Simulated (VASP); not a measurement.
# CaPb (P4/mmm) in VASP: a series of runs

Runs on CaPb. Level: PBEsol. Tasks: single point.

All numbers are computed with VASP 6.6.1; they aren't measurements. Logs are shortened: lines on timing, memory, paths and dates and some standing lists are left out, and cuts for length are marked.

### 1 The structure

Symmetry: P4/mmm, No. 123, tetragonal system. The conventional cell has a = 3.659 Å, b = 3.659 Å, c = 4.748 Å, α = 90.00°, β = 90.00°, γ = 90.00°. Ca (site symmetry 4/mmm) has 8 Pb at 3.51 Å and 4 Ca at 3.66 Å as nearest neighbours. Pb (site symmetry 4/mmm) has 8 Ca at 3.51 Å and 4 Pb at 3.66 Å as nearest neighbours.

The cell comes from a database or a generator and needn't be the stable form of this composition.

### 2 Single point, PBEsol

INCAR

```
SYSTEM = CaPb
ALGO     = Normal         ! electronic algorithm
EDIFF    = 1E-7           ! SCF threshold, eV
ENCUT    = 520            ! plane-wave cutoff, eV
GGA      = PS             ! functional
ISIF     = 2              ! what is computed and relaxed
ISMEAR   = 0              ! smearing method
LASPH    = .True.         ! aspherical terms in the spheres
LCHARG   = .True.         ! write CHGCAR
LELF     = .True.         ! ELF
LREAL    = .False.        ! projectors in reciprocal space
LVHAR    = .True.       
LWAVE    = .False.        ! write WAVECAR
NBANDS   = 19             ! bands
NELM     = 60             ! most SCF steps
PREC     = Accurate       ! precision mode
SIGMA    = 0.02           ! smearing width, eV
```

KPOINTS

```
k-points
0
Gamma
  8 8 6
  0 0 0
```

POSCAR

```
CaPb
1.0
    3.6593211663      0.0000000000      0.0000000000
    0.0000000000      3.6593211663      0.0000000000
    0.0000000000      0.0000000000      4.7477584758
Ca Pb
1 1
Direct
    0.0000000000      0.0000000000      0.0000000000
    0.5000000000      0.5000000000      0.5000000000
```

Potentials or basis: VASP PAW PBE potentials, release 64 (Ca_sv, Pb_d).

The run is started by

```
$ cat potpaw_PBE.64/Ca_sv/POTCAR potpaw_PBE.64/Pb_d/POTCAR > POTCAR
$ mpirun -np 1 vasp_std > vasp.out
```

OUTCAR:

```text
SYSTEM = CaPb
   EDIFF = 1E-7
   ENCUT = 520
   GGA = PS
   ISIF = 2
   ISMEAR = 0
   LASPH = .True.
   LREAL = .False.
   NELM = 60
   PREC = Accurate

 ion  position               nearest neighbor table
   1  0.000  0.000  0.000-   2 3.51   2 3.51   2 3.51   2 3.51   2 3.51   2 3.51   2 3.51   2 3.51

   2  0.500  0.500  0.500-   1 3.51   1 3.51   1 3.51   1 3.51   1 3.51   1 3.51   1 3.51   1 3.51

  LATTYP: Found a simple tetragonal cell.
 ALAT       =     3.6593211663
 C/A-ratio  =     1.2974424108

  Lattice vectors:

 A1 = (   3.6593211663,   0.0000000000,   0.0000000000)
 A2 = (   0.0000000000,   3.6593211663,   0.0000000000)
 A3 = (   0.0000000000,   0.0000000000,   4.7477584758)

Analysis of symmetry for initial positions (statically):
=====================================================================
 Subroutine PRICEL returns:
 Original cell was already a primitive cell.

 Routine SETGRP: Setting up the symmetry group for a
 simple tetragonal supercell.

 Subroutine GETGRP returns: Found 16 space group operations
 (whereof 16 operations were pure point group operations)
 out of a pool of 16 trial point group operations.

The static configuration has the point symmetry D_4h.

Analysis of symmetry for dynamics (positions and initial velocities):
=====================================================================
 Subroutine PRICEL returns:
 Original cell was already a primitive cell.

 Routine SETGRP: Setting up the symmetry group for a
 simple tetragonal supercell.

 Subroutine GETGRP returns: Found 16 space group operations
 (whereof 16 operations were pure point group operations)
 out of a pool of 16 trial point group operations.

The dynamic configuration has the point symmetry D_4h.

 Subroutine INISYM returns: Found 16 space group operations
 (whereof 16 operations are pure point group operations),
 and found     1 'primitive' translations

----------------------------------------------------------------------------------------

                                     Primitive cell

  volume of cell :      63.5755

  direct lattice vectors                    reciprocal lattice vectors
     3.659321166  0.000000000  0.000000000     0.273274729  0.000000000  0.000000000
     0.000000000  3.659321166  0.000000000     0.000000000  0.273274729  0.000000000
     0.000000000  0.000000000  4.747758476     0.000000000  0.000000000  0.210625710

  length of vectors
     3.659321166  3.659321166  4.747758476     0.273274729  0.273274729  0.210625710

  position of ions in fractional coordinates (direct lattice)
     0.000000000  0.000000000  0.000000000
     0.500000000  0.500000000  0.500000000

  ion indices of the primitive-cell ions
   primitive index   ion index
                 1           1
                 2           2

----------------------------------------------------------------------------------------

 KPOINTS: k-points

Automatic generation of k-mesh.
 Grid dimensions read from file:
 generate k-points for:    8    8    6

 Generating k-lattice:

  Cartesian coordinates                     Fractional coordinates (reciprocal lattice)
     0.034159341  0.000000000  0.000000000     0.125000000  0.000000000  0.000000000
     0.000000000  0.034159341  0.000000000     0.000000000  0.125000000  0.000000000
     0.000000000  0.000000000  0.035104285     0.000000000  0.000000000  0.166666667

  Length of vectors
     0.034159341  0.034159341  0.035104285

  Shift w.r.t. Gamma in fractional coordinates (k-lattice)
     0.000000000  0.000000000  0.000000000

 Subroutine IBZKPT returns following result:
 ===========================================

 Found     60 irreducible k-points:

 Following reciprocal coordinates:
            Coordinates               Weight
  0.000000  0.000000  0.000000      1.000000
  0.125000  0.000000  0.000000      4.000000
  0.250000  0.000000  0.000000      4.000000
  0.375000  0.000000  0.000000      4.000000
  0.500000  0.000000  0.000000      2.000000
  0.125000  0.125000  0.000000      4.000000
[... 16 lines left out ...]
  0.375000  0.125000  0.166667     16.000000
  0.500000  0.125000  0.166667      8.000000
 [... further k-points ...]
   k-points           NKPTS =     60   k-points in BZ     NKDIM =     60   number of bands    NBANDS=     19
   number of dos      NEDOS =    301   number of ions     NIONS =      2
   total plane-waves  NPLWV =  28224
   dimension x,y,z NGX =    28 NGY =   28 NGZ =   36
   dimension x,y,z NGXF=    56 NGYF=   56 NGZF=   72
   ions per type =               1   1
   NGX,Y,Z   is equivalent  to a cutoff of  12.72, 12.72, 12.61 a.u.
   NGXF,Y,Z  is equivalent  to a cutoff of  25.44, 25.44, 25.21 a.u.
 SYSTEM =  CaPb
   PREC   = accura    normal or accurate (medium, high low for compatibility)
   ISTART =      0    job   : 0-new  1-cont  2-samecut
   ICHARG =      2    charge: 1-file 2-atom 10-const
   ISPIN  =      1    spin polarized calculation?
   LNONCOLLINEAR =      F non collinear calculations
   LSORBIT =      F    spin-orbit coupling
   LASPH  =      T    aspherical Exc in radial PAW
   ENCUT  =  520.0 eV  38.22 Ry    6.18 a.u.   6.80  6.80  8.83*2*pi/ulx,y,z
   NELM   =     60;   NELMIN=  2; NELMDL= -5     # of ELM steps
   EDIFF  = 0.1E-06   stopping-criterion for ELM
   LREAL  =      F    real-space projection
   EDIFFG = 0.1E-05   stopping-criterion for IOM
   NSW    =      0    number of steps for IOM
   IBRION =     -1    ionic relax: 0-MD 1-quasi-New 2-CG
   NFREE  =      0    steps in history (QN), initial steepest desc. (CG)
   ISIF   =      2    stress and relaxation
   ISYM   =      2    0-nonsym 1-usesym 2-fastsym
   POTIM  = 0.5000    time-step for ionic-motion
   TEBEG  =    0.0;   TEEND  =   0.0 temperature during run
   PSTRESS=    0.0 pullay stress
   NELECT =      24.0000    total number of electrons
   NUPDOWN=      -1.0000    fix difference up-down
   EMIN   =  10.00;   EMAX   =-10.00  energy-range for DOS
   EFERMI =   0.00;   METHOD = LEGACY
   ISMEAR =     0;   SIGMA  =   0.02  broadening in eV -4-tet -1-fermi 0-gaus
   EFERMI_NEDOS =   21; number of points for ismear=-14 and -15
   IALGO  =     38    algorithm
   IMIX   =      4    mixing-type and parameters
     AMIX     =   0.40;   BMIX     =  1.00
     AMIX_MAG =   1.60;   BMIX_MAG =  1.00
  volume/ion in A,a.u.               =      31.79       214.51
  Fermi-wavevector in a.u.,A,eV,Ry     =   1.183174  2.235875 19.046812  1.399901
  Thomas-Fermi vector in A             =   2.319414
   LORBIT       =      0    0 simple, 1 ext, 2 COOP (PROOUT), +10 PAW based schemes
   GGA     = PS    functional components
   LHFCALC =     F    Hartree Fock is set to
   AEXX    =    0.0000 exact exchange contribution
   IVDW    =     0    specifies the selected vdW correction
   LEPSILON=     F    determine dielectric tensor
   LRPA    =     F    only Hartree local field effects (RPA)
 non-spin polarized calculation
 Gauss-broadening in eV      SIGMA  =   0.02
  energy-cutoff  :      520.00
  volume of cell :       63.58
 maximum number of plane-waves:      1760
 NGX is ok and might be reduce to    28
   NGX = 13   NGY = 13   NGZ = 17

 number of electron      23.9999995 magnetization

 Free energy of the ion-electron system (eV)
  ---------------------------------------------------
  ext. energy  EPLUGINS =         0.00000000
  ---------------------------------------------------
  free energy    TOTEN  =        -7.20008773 eV

  energy without entropy =       -7.19981340  energy(sigma->0) =       -7.19995057

 E-fermi :   4.8209     XC(G=0):  -9.4014

 val. band max:        4.7470372697   @ k =   0.3750   0.2500   0.0000
 cond. band min:       4.8354410321   @ k =   0.1250   0.0000   0.0000
 fundamental gap:      0.0884037624
 Fermi energy:         4.8209058056

 k-point     1 :       0.0000    0.0000    0.0000
  band No.  band energies     occupation
      1     -36.7745      2.00000
      2     -17.8295      2.00000
      3     -17.8067      2.00000
      4     -17.8067      2.00000
      5     -11.8507      2.00000
      6     -11.7096      2.00000
[... 11 lines left out ...]
     18       8.3736      0.00000
     19       8.9607      0.00000

 k-point     2 :       0.1250    0.0000    0.0000
  band No.  band energies     occupation
      1     -36.7729      2.00000
      2     -17.8297      2.00000
      3     -17.8273      2.00000
      4     -17.8048      2.00000
      5     -11.8329      2.00000
      6     -11.7002      2.00000
[... 11 lines left out ...]
     18       9.1788      0.00000
     19       9.2613      0.00000

 k-point     3 :       0.2500    0.0000    0.0000
  band No.  band energies     occupation
      1     -36.7688      2.00000
      2     -17.8847      2.00000
      3     -17.8221      2.00000
      4     -17.8003      2.00000
      5     -11.7985      2.00000
      6     -11.6998      2.00000
[... 11 lines left out ...]
     18       9.7634      0.00000
     19       9.7677      0.00000

 k-point     4 :       0.3750    0.0000    0.0000
  band No.  band energies     occupation
      1     -36.7647      2.00000
      2     -17.9391      2.00000
      3     -17.8169      2.00000
      4     -17.7958      2.00000
      5     -11.7763      2.00000
      6     -11.7181      2.00000
[... 11 lines left out ...]
     18       9.7864      0.00000
     19      10.5488      0.00000

 k-point     5 :       0.5000    0.0000    0.0000
  band No.  band energies     occupation
      1     -36.7630      2.00000
      2     -17.9614      2.00000
      3     -17.8147      2.00000
      4     -17.7940      2.00000
      5     -11.7698      2.00000
      6     -11.7257      2.00000
[... 11 lines left out ...]
     18       9.9637      0.00000
     19      10.6417      0.00000
[... 334 lines left out ...]
      2     -17.8297      2.00000
      3     -17.8276      2.00000
      4     -17.8263      2.00000
      5     -11.8127      2.00000
      6     -11.6905      2.00000
[... 11 lines left out ...]
     18       8.9315      0.00000
     19      10.7917      0.00000

 k-point    22 :       0.2500    0.1250    0.1667
  band No.  band energies     occupation
      1     -36.7670      2.00000
      2     -17.8817      2.00000
      3     -17.8227      2.00000
      4     -17.8222      2.00000
      5     -11.7734      2.00000
      6     -11.7095      2.00000
[... 11 lines left out ...]
     18       9.1715      0.00000
     19      11.0339      0.00000

 k-point    23 :       0.3750    0.1250    0.1667
  band No.  band energies     occupation
      1     -36.7630      2.00000
      2     -17.9352      2.00000
      3     -17.8173      2.00000
      4     -17.8164      2.00000
      5     -11.7489      2.00000
      6     -11.7293      2.00000
[... 11 lines left out ...]
     18       9.6693      0.00000
     19      10.7339      0.00000

 k-point    24 :       0.5000    0.1250    0.1667
  band No.  band energies     occupation
      1     -36.7613      2.00000
      2     -17.9572      2.00000
      3     -17.8153      2.00000
      4     -17.8139      2.00000
      5     -11.7422      2.00000
      6     -11.7375      2.00000
[... 11 lines left out ...]
     18      10.1084      0.00000
     19      10.1220      0.00000

 [... further k-points ...]

------------------------ aborting loop because EDIFF is reached ----------------------------------------

  FORCE on cell =-STRESS in cart. coord.  units (eV):
  Direction    XX          YY          ZZ          XY          YZ          ZX
  --------------------------------------------------------------------------------------
  -------------------------------------------------------------------------------------
  Total       -1.2250698     -1.2250698     -1.5857004      0.0000000     -0.0000000     -0.0000000
  in kB      -30.8732074    -30.8732074    -39.9615242      0.0000000     -0.0000000     -0.0000000
  external PRESSURE =     -33.9026464 kB  Pullay stress =       0.0000000 kB

 VOLUME and BASIS-vectors are now :
 -----------------------------------------------------------------------------
  energy-cutoff  :      520.00
  volume of cell :       63.58
      direct lattice vectors                 reciprocal lattice vectors
     3.659321166  0.000000000  0.000000000     0.273274729  0.000000000  0.000000000
     0.000000000  3.659321166  0.000000000     0.000000000  0.273274729  0.000000000
     0.000000000  0.000000000  4.747758476     0.000000000  0.000000000  0.210625710

 POSITION                                       TOTAL-FORCE (eV/Angst)
 -----------------------------------------------------------------------------------
      0.00000      0.00000      0.00000         0.000000      0.000000      0.000000
      1.82966      1.82966      2.37388         0.000000      0.000000      0.000000
 -----------------------------------------------------------------------------------
    total drift:                                0.000000      0.000000      0.000000

  FREE ENERGIE OF THE ION-ELECTRON SYSTEM (eV)
  ---------------------------------------------------
  free  energy   TOTEN  =        -7.2000877339 eV

  energy  without entropy=       -7.1998133982  energy(sigma->0) =       -7.19995057
```

It took 47 s on 1 thread of Intel Xeon Platinum 8488C (Sapphire Rapids), shared host; peak memory 0.22 GiB.

What came out:

```
Free energy            : -7.2001 eV
Pressure               : -3.4 GPa
Band gap on the k mesh : none (metal or under the smearing width)
```

Caveat: the PAW data sets were made with another functional, which shifts forces and pressure a little.

### 3 Single point, PBEsol

This run uses another cell than the first one, of 32.97 Å³/atom, 1.037 times its volume.

INCAR

```
SYSTEM = CaPb
PREC = Accurate
ENCUT = 520
EDIFF = 1E-6
ISMEAR = 0
SIGMA = 0.02
LREAL = .False.
LASPH = .True.
NELM = 60
ALGO = Normal
ISIF = 2
LWAVE = .False.
LCHARG = .False.
GGA = PS
NBANDS = 19
```

KPOINTS

```
regular mesh
0
Gamma
  8 8 6
  0 0 0
```

POSCAR

```
CaPb
1.0
    3.7039514327      0.0000000000      0.0000000000
    0.0000000000      3.7039514327      0.0000000000
    0.0000000000      0.0000000000      4.8056636763
Ca Pb
1 1
Direct
    0.0000000000      0.0000000000      0.0000000000
    0.5000000000      0.5000000000      0.5000000000
```

Potentials or basis: VASP PAW PBE potentials, release 64 (Ca_sv, Pb_d).

The run is started by

```
$ cat potpaw_PBE.64/Ca_sv/POTCAR potpaw_PBE.64/Pb_d/POTCAR > POTCAR
$ mpirun -np 1 vasp_std > vasp.out
```

It took 37 s on 1 thread of Intel Xeon Platinum 8488C (Sapphire Rapids), shared host; peak memory 0.22 GiB.

It converged, with:

* Free energy: -7.1453 eV
* Pressure: -4.2 GPa
* Band gap on the k mesh: none (metal or under the smearing width)

Stress tensor (GPa, compression positive):
```
-3.89  0.00  0.00
 0.00 -3.89  0.00
 0.00  0.00 -4.71
```

Levels at points of the mesh, in eV from the Fermi level:
```tsv
k point	band 9	band 10	band 11	band 12	band 13	band 14	band 15	band 16
(0.00, 0.00, 0.00)	-16.45	-9.56	-0.68	-0.16	1.16	2.96	2.96	3.05
(0.50, 0.00, 0.00)	-16.40	-8.13	-3.55	-0.55	1.37	2.22	2.97	3.62
(0.50, 0.50, 0.00)	-16.38	-7.04	-1.65	-1.65	1.10	1.73	2.01	2.01
(0.00, 0.00, 0.50)	-16.45	-9.11	-3.94	1.25	1.87	1.87	2.63	4.04
(0.50, 0.00, 0.50)	-16.39	-8.02	-2.60	-1.76	0.07	2.96	3.15	3.22
(0.50, 0.50, 0.50)	-16.38	-6.71	-1.87	-1.87	-1.44	2.93	2.93	3.04
```

Caveat: the PAW data sets were made with another functional, which shifts forces and pressure a little. The run has no spin-orbit coupling, so splittings on Pb are missing.
